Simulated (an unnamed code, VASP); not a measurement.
# Cross-check of TcPd between VASP and the unnamed code

Wanted: the spread between two codes on one cell, functional and k mesh. The cell is invented: Sites of the TcPt structure (space group 166) filled with other elements, volume scaled by an estimate. It may not be a known or stable phase.

Calculated with the unnamed code; plane waves, with VASP 6.6.1 beside it; relaxation of cell and atoms at RPBE.

**1. The structure**

Symmetry: R-3m, No. 166, trigonal system. Conventional cell: a = 2.752 Å, b = 2.752 Å, c = 13.655 Å, α = 90.00°, β = 90.00°, γ = 120.00°. Pd has 6 Pd at 2.75 Å and 6 Tc at 2.78 Å nearest. Nearest to Tc lie 6 Tc at 2.75 Å and 6 Pd at 2.78 Å. Sites of the TcPt structure (space group 166) filled with other elements, volume scaled by an estimate. Farther neighbours are not listed.

Coordinates:

```xyz
2
Lattice="1.3758 0.7943 4.5515 -1.3758 0.7943 4.5515 0.0000 -1.5886 4.5515" Properties=species:S:1:pos:R:3 pbc="T T T"
Pd    0.0000    0.0000    0.0000
Tc    0.0000    0.0000    6.8273
```

**2. VASP: relaxation of cell and atoms, RPBE**

The relaxed volume is the usual yardstick between codes: its relative difference is about their pressure difference at one cell divided by the bulk modulus.

Lines of VASP's logs that name or quote its potential files are left out.

Input file INCAR:

```
SYSTEM = TcPd
PREC = Accurate
ENCUT = 400
EDIFF = 1E-06
NELM = 100
ISMEAR = -1
SIGMA = 0.05
LREAL = .FALSE.
ALGO = Normal
GGA = RP
LORBIT = 11
LWAVE = .FALSE.
LCHARG = .FALSE.
IBRION = 2
NSW = 60
ISIF = 3
EDIFFG = -0.01
```

Input file POSCAR:

```
TcPd
1.0
    1.3757680000      0.7943000000      4.5515500000
   -1.3757680000      0.7943000000      4.5515500000
    0.0000000000     -1.5886000000      4.5515500000
Pd Tc
1 1
Direct
    0.0000000000      0.0000000000      0.0000000000
    0.5000000000      0.5000000000      0.5000000000
```

Input file KPOINTS:

```
Automatic mesh
0
Gamma
8 8 8
0 0 0
```

The projector-augmented-wave data sets are Pd and Tc_pv (PBE family, release 64).

Started as:

```sh
$ mpirun -np 1 vasp_std
```

Numbers of over 12 decimals in the logs are rounded to 6 here.

What it wrote:

```text
[banner, memory and clock lines left out]
running    1 mpi-ranks, on    1 nodes
 distrk:  each k-point on    1 cores,    1 groups
 distr:  one band on    1 cores,    1 groups

 POSCAR found type information on POSCAR PdTc
 POSCAR found :  2 types and       2 ions
|                                                                             |
|               ----> ADVICE to this user running VASP <----                  |
|                                                                             |
|     You enforced a specific xc type in the INCAR file but a different       |
|     [... a line on the potential file left out ...]
|     I HOPE YOU KNOW WHAT YOU ARE DOING!                                     |
|                                                                             |

 LDA part: xc-table for (Slater+PW92), standard interpolation
 POSCAR, INCAR and KPOINTS ok, starting setup
 FFT: planning ... GRIDC
 FFT: planning ... GRID_SOFT
 FFT: planning ... GRID
 WAVECAR not read
 entering main loop
       N       E                     dE             d eps       ncg     rms          rms(c)
DAV:   1     0.173107649507E+03    0.17311E+03   -0.11497E+04  2046   0.121E+03
DAV:   2    -0.122208443057E+02   -0.18533E+03   -0.18251E+03  2356   0.343E+02
DAV:   3    -0.151518722068E+02   -0.29310E+01   -0.29160E+01  2041   0.528E+01
DAV:   4    -0.151719970481E+02   -0.20125E-01   -0.20123E-01  2140   0.439E+00
DAV:   5    -0.151722802923E+02   -0.28324E-03   -0.28324E-03  2069   0.515E-01    0.157E+01
DAV:   6    -0.142098191115E+02    0.96246E+00   -0.29591E+00  1957   0.168E+01    0.518E+00
DAV:   7    -0.141440562251E+02    0.65763E-01   -0.28540E-01  2160   0.457E+00    0.167E+00
DAV:   8    -0.141443271425E+02   -0.27092E-03   -0.13868E-01  2097   0.315E+00    0.175E+00
DAV:   9    -0.141319167220E+02    0.12410E-01   -0.40799E-02  2097   0.185E+00    0.187E-01
DAV:  10    -0.141314489349E+02    0.46779E-03   -0.19021E-03  2076   0.352E-01    0.542E-02
DAV:  11    -0.141314611819E+02   -0.12247E-04   -0.90738E-05  1999   0.993E-02    0.901E-03
DAV:  12    -0.141314625381E+02   -0.13562E-05   -0.44293E-06  2035   0.180E-02    0.481E-03
DAV:  13    -0.141314616142E+02    0.92386E-06   -0.57608E-07  1003   0.734E-03
   1 F= -.14131462E+02 E0= -.14123354E+02  d E =-.141315E+02
[...]
2 F= -.14133346E+02 E0= -.14124993E+02  d E =-.188407E-02
[...]
3 F= -.14136321E+02 E0= -.14128025E+02  d E =-.485940E-02
[...]
4 F= -.14135951E+02 E0= -.14127459E+02  d E =0.370207E-03
 trial-energy change:    0.000370  1 .order    0.000291   -0.002082    0.002663
 step:   0.3785(harm=  0.4008)  dis= 0.00000  next Energy=   -14.136747 (dE=-0.426E-03)
 bond charge predicted
       N       E                     dE             d eps       ncg     rms          rms(c)
DAV:   1    -0.141471784423E+02   -0.11228E-01   -0.29521E-01  1957   0.590E+00    0.831E-01
DAV:   2    -0.141373100956E+02    0.98683E-02   -0.32225E-02  1971   0.180E+00    0.204E-01
DAV:   3    -0.141374233483E+02   -0.11325E-03   -0.92486E-03  2118   0.842E-01    0.257E-01
DAV:   4    -0.141367023644E+02    0.72098E-03   -0.42390E-03  2111   0.526E-01    0.106E-01
DAV:   5    -0.141367432200E+02   -0.40856E-04   -0.24265E-04  1957   0.139E-01    0.989E-03
DAV:   6    -0.141367467241E+02   -0.35042E-05   -0.12054E-05  2076   0.296E-02    0.910E-03
DAV:   7    -0.141367490422E+02   -0.23180E-05   -0.11863E-06  1293   0.934E-03    0.179E-03
DAV:   8    -0.141367491991E+02   -0.15698E-06   -0.11535E-07   975   0.283E-03
   5 F= -.14136749E+02 E0= -.14128370E+02  d E =-.428188E-03
 curvature:  -0.23 expect dE=-0.223E-06 dE for cont linesearch -0.173E-06
 trial: gam=-0.02010 g(F)=  0.408E-59 g(S)=  0.980E-06 ort = 0.444E-04 (trialstep = 0.806E+00)
 search vector abs. value=  0.244E-06
 reached required accuracy - stopping structural energy minimisation
```

From OUTCAR (step 2):

```text
ion  position               nearest neighbor table
   1  0.000  0.000  0.000-   2 2.78   2 2.78   2 2.78   2 2.78   2 2.78   2 2.78
   2  0.500  0.500  0.500-   1 2.78   1 2.78   1 2.78   1 2.78   1 2.78   1 2.78

  LATTYP: Found a trigonal (rhomboedric) cell.
 ALAT       =     4.8208150226
 COS(alpha) =     0.8371156093

 Subroutine GETGRP returns: Found 12 space group operations
 (whereof 12 operations were pure point group operations)

The static configuration has the point symmetry D_3d.

 Found     65 irreducible k-points:

   k-points           NKPTS =     65   k-points in BZ     NKDIM =     65   number of bands    NBANDS=     15

   dimension x,y,z NGX =    32 NGY =   32 NGZ =   32
   dimension x,y,z NGXF=    64 NGYF=   64 NGZF=   64

   ENCUT  =  400.0 eV  29.40 Ry    5.42 a.u.   7.86  7.86  7.86*2*pi/ulx,y,z

   NELECT =      23.0000    total number of electrons

 k-points in reciprocal lattice and weights: Automatic mesh
   0.00000000  0.00000000  0.00000000       0.002
   0.12500000  0.00000000  0.00000000       0.012
   0.25000000  0.00000000  0.00000000       0.012
   0.37500000  0.00000000  0.00000000       0.012
   0.50000000  0.00000000  0.00000000       0.006
   0.12500000  0.12500000  0.00000000       0.012
   0.25000000  0.12500000  0.00000000       0.023
   0.37500000  0.12500000  0.00000000       0.023
   0.50000000  0.12500000  0.00000000       0.023
[...]
-0.37500000  0.50000000  0.37500000       0.012
   0.50000000  0.50000000  0.50000000       0.002

 average (electrostatic) potential at core
       1 -69.6808       2 -68.8683

 E-fermi :  11.3821

 k-point     1 :       0.0000    0.0000    0.0000
  band No.  band energies     occupation
    ...
      8       8.4035      2.00000
      9       8.8859      2.00000
     10       8.8859      2.00000
     11      10.6000      2.00000
     12      10.6000      2.00000
     13      11.7993      0.00048
     14      12.8570      0.00000
     15      12.8570      0.00000

 k-point     2 :       0.1250    0.0000    0.0000
  band No.  band energies     occupation
    ...
      9       8.6703      2.00000
     10       9.0084      2.00000
     11      10.0165      2.00000
     12      10.6879      2.00000
     13      10.9007      1.99987
     14      12.6675      0.00000
     15      14.6816      0.00000

 k-point     3 :       0.2500    0.0000    0.0000
  band No.  band energies     occupation
    ...
      8       8.4966      2.00000
      9       9.0337      2.00000
     10       9.3761      2.00000
     11       9.4130      2.00000
     12      10.4525      2.00000
     13      11.9355      0.00003
     14      12.2252      0.00000
     15      16.7223      0.00000

  Total        0.0028776      0.0028776      0.0049073     -0.0000000      0.0000000      0.0000000
  in kB        0.1551184      0.1551184      0.2645268     -0.0000000      0.0000000      0.0000000
  external PRESSURE =       0.1915879 kB  Pullay stress =       0.0000000 kB

  energy-cutoff  :      400.00
  volume of cell :       29.72
      direct lattice vectors                 reciprocal lattice vectors
     1.366888698  0.789173533  4.592231287     0.365794231  0.211191404  0.072586356
    -1.366888698  0.789173533  4.592231287    -0.365794231  0.211191404  0.072586356
     0.000000000 -1.578347066  4.592231287     0.000000000 -0.422382809  0.072586356

 POSITION                                       TOTAL-FORCE (eV/Angst)
 -----------------------------------------------------------------------------------
      0.00000      0.00000      0.00000         0.000000      0.000000     -0.000000
      0.00000      0.00000      6.88835        -0.000000     -0.000000      0.000000
 -----------------------------------------------------------------------------------
    total drift:                               -0.000000      0.000000      0.000000

  FREE ENERGIE OF THE ION-ELECTRON SYSTEM (eV)
  ---------------------------------------------------
  free  energy   TOTEN  =       -14.1367491991 eV

  energy  without entropy=      -14.1199912643  energy(sigma->0) =      -14.12837023

 reached required accuracy - stopping structural energy minimisation

 total charge
# of ion       s       p       d       tot
------------------------------------------
    1        0.539   0.595   8.441   9.575
    2        0.441   6.395   5.001  11.838
--------------------------------------------------
tot          0.980   6.990  13.442  21.413

[... 3 further parts left out ...]
```

CONTCAR:

```
TcPd
   1.00000000000000
     1.3668886981276804    0.7891735331614865    4.5922312874814804
    -1.3668886981276804    0.7891735331614865    4.5922312874814804
     0.0000000000000000   -1.5783470663229731    4.5922312874814804
  Pd              Tc
     1     1
Direct
     0.0000000000000000    0.0000000000000000    0.0000000000000000
     0.5000000000000000    0.5000000000000000    0.5000000000000000
```

**3. The unnamed code: relaxation of cell and atoms, RPBE**

The unnamed code runs on its default PAW (the set named soft_2) files.

The same cell, functional, mesh and smearing now go to the unnamed code, which takes its cutoff from its data sets.

Input file input.yaml:

```yaml
crystal:
  lattice:
    - [1.375768, 0.7943, 4.55155]
    - [-1.375768, 0.7943, 4.55155]
    - [0.0, -1.5886, 4.55155]
  atoms:
    - { symbol: Pd, position: [0.0, 0.0, 0.0] }
    - { symbol: Tc, position: [0.5, 0.5, 0.5] }
hamiltonian:
  xc: rpbe
  pseudopotentials: { kind: paw }
kpoints:
  mp_grid: { grid: [8, 8, 8] }
scf:
  occupations: { method: fermi_dirac, width: 0.05 }
relax:
  f_tol: 0.01
  max_steps: 60
  cell: { stress_tol: 0.05 }
output:
  forces: true
  stress: true
```

Started as:

```sh
$ dft run input.yaml --threads 4 --pin off --max-ram 9216MiB --backend cpu --events-out ev --progress --plain --runs-dir out
```

What it wrote:

```text
basis.fft_grid_basis auto: the FFT boxes are laid along the combinations [[1, 0, -1], [0, 1, -1], [0, 0, 1]] of the cell's own vectors, 2.752, 2.752 and 4.821 Å long. The dense box has 24×24×36 points. Along the cell's own vectors, as sized, it would have 36×36×36, 2.25 times as many. Of the 12 symmetry operations that the crystal satisfies within crystal.symmetry.tolerance (time reversal apart; of a slab, those that [...]
Engine: dft, aarch64-unknown-linux-gnu
Pseudopotentials: kind: paw
Pseudopotential: Pd, paw, valence charge 18, recommended cutoff 420 eV (normal), Pd.paw
Pseudopotential: Tc, paw, valence charge 15, recommended cutoff 500 eV (normal), Tc.paw
Functional definition: RPBE
  parameter kappa = 0.804
  parameter beta = 0.066725
  exchange = rpbe_x(kappa = kappa, mu = beta*pi^2/3)
  correlation = pbe_c(beta = beta)
Crystal: 2 atoms, lattice volume = 29.843 Å³
Basis set: ecut = 500 eV, 737 PW (Γ), FFT grids on a1−a3, a2−a3, a3, exchange–correlation on 48×48×72 points (8 copies of the dense FFT grid, shifted against one another)
Bands: 21, of which v1, the nominal top of the filled ones, is band 17 counted from 1 (16 counted from 0)
Symmetry: 12 space group operations
Space group: R-3m (ITA 166), of the structure as read, at distance tolerance 3.1e-5 Å
k-points: 65 of 512
Non-local potential: Pd, projectors of the file, l = 0: 2, l = 1: 2, l = 2: 2, l = 3: 1
Non-local potential: Tc, projectors of the file, l = 0: 3, l = 1: 3, l = 2: 2, l = 3: 2
PAW form: soft (Blöchl's): semilocal exchange-correlation on the pseudo side does not see the compensation charge
PAW frozen core: Pd, regenerated for the run's functional, and the local potential with it (the file was generated under x = pbe(κ = 0.804, μ = 0.219515), c = pbe(β = 0.066725))
PAW frozen core: Tc, regenerated for the run's functional, and the local potential with it (the file was generated under x = pbe(κ = 0.804, μ = 0.219515), c = pbe(β = 0.066725))
PAW one-centre angular grid: Pd, 590 points (default); XC on 64 Gauss nodes
PAW one-centre angular grid: Tc, 590 points (default); XC on 64 Gauss nodes
Initial density: superposition of atomic densities (chi_scale 0.1, normalization cell, long waves kept (reshape's long-wave potential 0.00 eV rms))
Initial wavefunctions: pseudopotential atomic-orbital guess
Functional: x = rpbe, c = pbe(β = 0.066725)
SCF iter   1: F=—  HF=-12403.469661 eV  |F-HF|=—  |Δ(HF+E_count)|=         —  Δρ=5.48e-1  dr2=2.15e2  ethr=3.10e-3  ⟨swp⟩=5.5  Hψ=5704  notcnv=0
preconditioner: auto → Kerker (q_TF=auto, 2.774 Å⁻¹)  [metal: Δε(μ)=0.016 eV  Ē_g=7.738 eV  σ=0.050 eV  W_gap=0.08  n_scr=10 (ndim 8)  ℏωp=28.0 eV  f_vac=0.000  D(μ)=1.79/eV (n_scr^D=22)]
SCF iter   2: F=—  HF=-12387.336287 eV  |F-HF|=—  |Δ(HF+E_count)|=    1.61e1  Δρ=1.61e-1  dr2=2.25e1  ethr=3.10e-3  ⟨swp⟩=3.3  Hψ=3511  notcnv=0
SCF iter   3: F=—  HF=-12385.695566 eV  |F-HF|=—  |Δ(HF+E_count)|=    1.64e0  Δρ=5.88e-2  dr2=6.41e-1  ethr=3.10e-3  ⟨swp⟩=2.9  Hψ=2608  notcnv=0
SCF iter   4: F=—  HF=-12385.578806 eV  |F-HF|=—  |Δ(HF+E_count)|=   1.17e-1  Δρ=2.64e-2  dr2=4.03e-1  ethr=1.94e-3  ⟨swp⟩=2.0  Hψ=3082  notcnv=0
SCF iter   5: F=—  HF=-12385.538783 eV  |F-HF|=—  |Δ(HF+E_count)|=   4.00e-2  Δρ=1.09e-2  dr2=6.19e-2  ethr=1.22e-3  ⟨swp⟩=2.1  Hψ=1621  notcnv=0
SCF iter   6: F=—  HF=-12385.531409 eV  |F-HF|=—  |Δ(HF+E_count)|=   7.37e-3  Δρ=3.47e-3  dr2=7.01e-3  ethr=1.88e-4  ⟨swp⟩=2.0  Hψ=1531  notcnv=0
SCF iter   7: F=—  HF=-12385.530583 eV  |F-HF|=—  |Δ(HF+E_count)|=   8.26e-4  Δρ=3.23e-4  dr2=7.26e-5  ethr=2.12e-5  ⟨swp⟩=1.0  Hψ=1646  notcnv=0
SCF iter   8: F=—  HF=-12385.530580 eV  |F-HF|=—  |Δ(HF+E_count)|=   3.10e-6  Δρ=1.28e-4  dr2=5.28e-6  ethr=2.20e-7  ⟨swp⟩=2.3  Hψ=1948  notcnv=0
SCF iter   9: F=—  HF=-12385.530580 eV  |F-HF|=—  |Δ(HF+E_count)|=   5.50e-7  Δρ=2.48e-5  dr2=1.95e-7  ethr=1.60e-8  ⟨swp⟩=1.2  Hψ=1436  notcnv=0
SCF iter  10: F=-12385.530580 eV  HF=-12385.530580 eV  |F-HF|=5.11e-9  |Δ(HF+E_count)|=   1.80e-8  Δρ=3.50e-6  dr2=5.81e-9  ethr=3.03e-10  ⟨swp⟩=4.0  Hψ=4236  notcnv=0
SCF 1 converged in 10 iterations: F = -12385.530580 eV  dr2 = 5.81e-9
  greatest PAW one-centre occupation: 1.000 electrons in one spin orbital (limit 2), on the Pd atom at site 0 (counted from 0), in its partial waves of l = 0
relax step   1: F+E_penalty+E_count = -12385.53057963 eV  Δ(F+E_penalty+E_count) = +0.000e0 eV  max|allowed force component| = 9.256e-29 eV/Å  Δτ_max = 0.0000 Å  P = +0.193 GPa  Ω = 29.843 Å³  (10 SCF iters, dr2 threshold 1.00e-7 eV, accepted)
[...]
relax step   2: F+E_penalty+E_count = -12385.53318103 eV  Δ(F+E_penalty+E_count) = -2.601e-3 eV  max|allowed force component| = 5.049e-29 eV/Å  Δτ_max = 0.0000 Å  P = -0.152 GPa  Ω = 29.924 Å³  energy of the carried Pulay correction = -4.307e-5 eV  (6 SCF iters, dr2 threshold 2.00e-7 eV, accepted)
[...]
relax step   3: F+E_penalty+E_count = -12385.53528567 eV  Δ(F+E_penalty+E_count) = -2.105e-3 eV  max|allowed force component| = 2.524e-29 eV/Å  Δτ_max = 0.0000 Å  P = -0.075 GPa  Ω = 29.892 Å³  energy of the carried Pulay correction = -2.607e-5 eV  (6 SCF iters, dr2 threshold 2.00e-7 eV, accepted)
[...]
relax step   4: F+E_penalty+E_count = -12385.53529042 eV  Δ(F+E_penalty+E_count) = -4.746e-6 eV  max|allowed force component| = 6.732e-29 eV/Å  Δτ_max = 0.0000 Å  P = +0.018 GPa  Ω = 29.880 Å³  energy of the carried Pulay correction = -2.353e-5 eV  (6 SCF iters, dr2 threshold 1.57e-8 eV, accepted)
[...]
relax step   5: F+E_penalty+E_count = -12385.53531729 eV  Δ(F+E_penalty+E_count) = -2.687e-5 eV  max|allowed force component| = 2.054e-32 eV/Å  Δτ_max = 0.0000 Å  P = +0.020 GPa  Ω = 29.880 Å³  stress off target by 2.41e-2 GPa  SCF on the basis re-selected at this cell (its energy is not comparable with the rows above)  (8 SCF iters)
basis re-selected at this cell: Δ(F+E_penalty+E_count) = -2.687e-5 eV, ΔP = +0.002 GPa vs the last step (what re-selecting the basis moved, of the pressure what is left beyond the Pulay correction that the steps carried, after the strain that the cell walked since its last selection, with what the two solves' SCF thresholds leave and, on support functions, any second-order correction that the steps lacked; it is no measure of the basis error at this ecutwfc). The dense FFT grid was sized anew with the basis: this SCF ran on 20×20×36 points, the steps before it on 24×24×36, so part of this shift can come from that change (see relax.cell in the input reference). [rest of the remark cut]
SCF converged after 8 iterations
Free energy (F): -12385.535317 eV
Harris-Foulkes:  -12385.535317 eV  (|F-HF|=7.28e-12)
Internal energy: -12385.518507 eV  (E = F + TS)
E sigma→0 (E₀):  -12385.526912 eV
Entropy (-TS):   -0.016810 eV (-8.405 meV/atom)
Fermi energy:    20.901030 eV
--- Per-component energies (eV) ---
  E_band       = -203.452538
  E_kinetic    = 1135.349857
  E_local      = -3033.498076  (includes V_loc(G=0)·N_el)
  E_nonlocal   = 499.372180
  E_hartree    = 1074.241550
  E_xc         = -408.286757
  E_vxc        = -506.034578  (∫ρ·V_xc dr)
  E_paw        = -7042.015967  (= ΣΔE_a)
  E_vpaw       = -447.125098  (= ΣTr[D̂ρ^β])
  E_aug_tail   = 0.000075  (compensation charges beyond the density's cutoff)
  E_ewald      = -4610.478649
  E_core_change = -0.202721  (= ΣΔE_core)
  E_smearing   = -0.016810  (= −TS)
  E_closure    = 0.000000  (closes the sum)
  Σ components = -12385.535317   (vs F -12385.535317, Δ=0.00e0)
--- Forces (eV/Å), atoms counted from 1 ---
  atom   1  Pd     0.00000000     0.00000000     0.00000000
  atom   2  Tc     0.00000000     0.00000000     0.00000000
  max |Σ_I F_I| component: 1.35e-28 eV/Å
--- Stress (GPa, compression-positive) ---
        0.018230       0.000000      -0.000000
        0.000000       0.018230      -0.000000
       -0.000000      -0.000000       0.024078
  P = ⅓ Tr σ = 0.0202 GPa (0.202 kbar)
--- Relaxed structure (4 steps of the walk, 4 accepted, 1 SCFs on fresh bases) ---
  F+E_penalty+E_count = -12385.53531729 eV   max|allowed force component| = 2.054e-32 eV/Å   (the final SCF, on the basis selected at the relaxed cell)
  cell:  # Å, volume = 29.8801 Å³
    - [1.369302, 0.790567, 4.600373]
    - [-1.369302, 0.790567, 4.600373]
    - [0, -1.581134, 4.600373]
  atoms:
    - { symbol: Pd, position: [0, 0, 0] }
    - { symbol: Tc, position: [0.5, 0.5, 0.5] }
```

Run time: 6.9 s. Hardware: 4 threads of Arm Neoverse V1, shared host; peak memory 0.38 GiB; 15 s of CPU time.

**4. Comparison**

Known differences besides the PAW data sets themselves: both relaxations stop at a tolerance, which leaves soft axes loose, and VASP keeps its plane-wave basis; the data sets hold 33 valence electrons in the unnamed code (default PAW (the set named soft_2) files) and 23 in VASP; the cutoff is 500 eV in the unnamed code and 400 eV in VASP; the unnamed code makes its cores anew for this functional, VASP keeps those of its PBE data sets; VASP leaves aspherical gradient terms in its spheres out (LASPH is not set), the unnamed code keeps them; the unnamed code adds a Pulay correction to the stress that steers its cell, VASP none. Total energies have different zeros and are not compared.

Both answers:

| quantity | unnamed code | VASP | difference |
| --- | --- | --- | --- |
| volume (Å³) | 29.88 | 29.72 | +0.53 % |
| edge a after relaxation, in the typed setting (Å) | 4.864 | 4.856 | +0.18 % |

The walks stopped with 0.02 GPa left in the unnamed code and 0.02 GPa in VASP; each walk ends within a tolerance, so the volume difference is uncertain by about these residues over the bulk modulus, most in soft cells.

**5. Outcome**

| Item | Value |
| --- | --- |
| difference in volume (relaxation of cell and atoms, RPBE) | 0.53 % |

The difference in volume is 0.53 % (relaxation of cell and atoms, RPBE), within the 1.2 % picked in this series as the mark of a large difference, as far as the stopping tolerances let one tell. Differences of this kind measure data sets and numerical settings, not the functional's error against experiment.

[Lines on the potential files, build, host, timing and source positions are cut from VASP's logs without a mark.]

[Logs are printed without paths, hosts, clocks, repeated set-up lines and the standing remarks that a program may print on its own settings, such as how far it seeks lower states.]

[Hosts, paths, dates, database ids (printed as entryN), source tags and the programs' standing remarks are cut or masked in the printed files.]
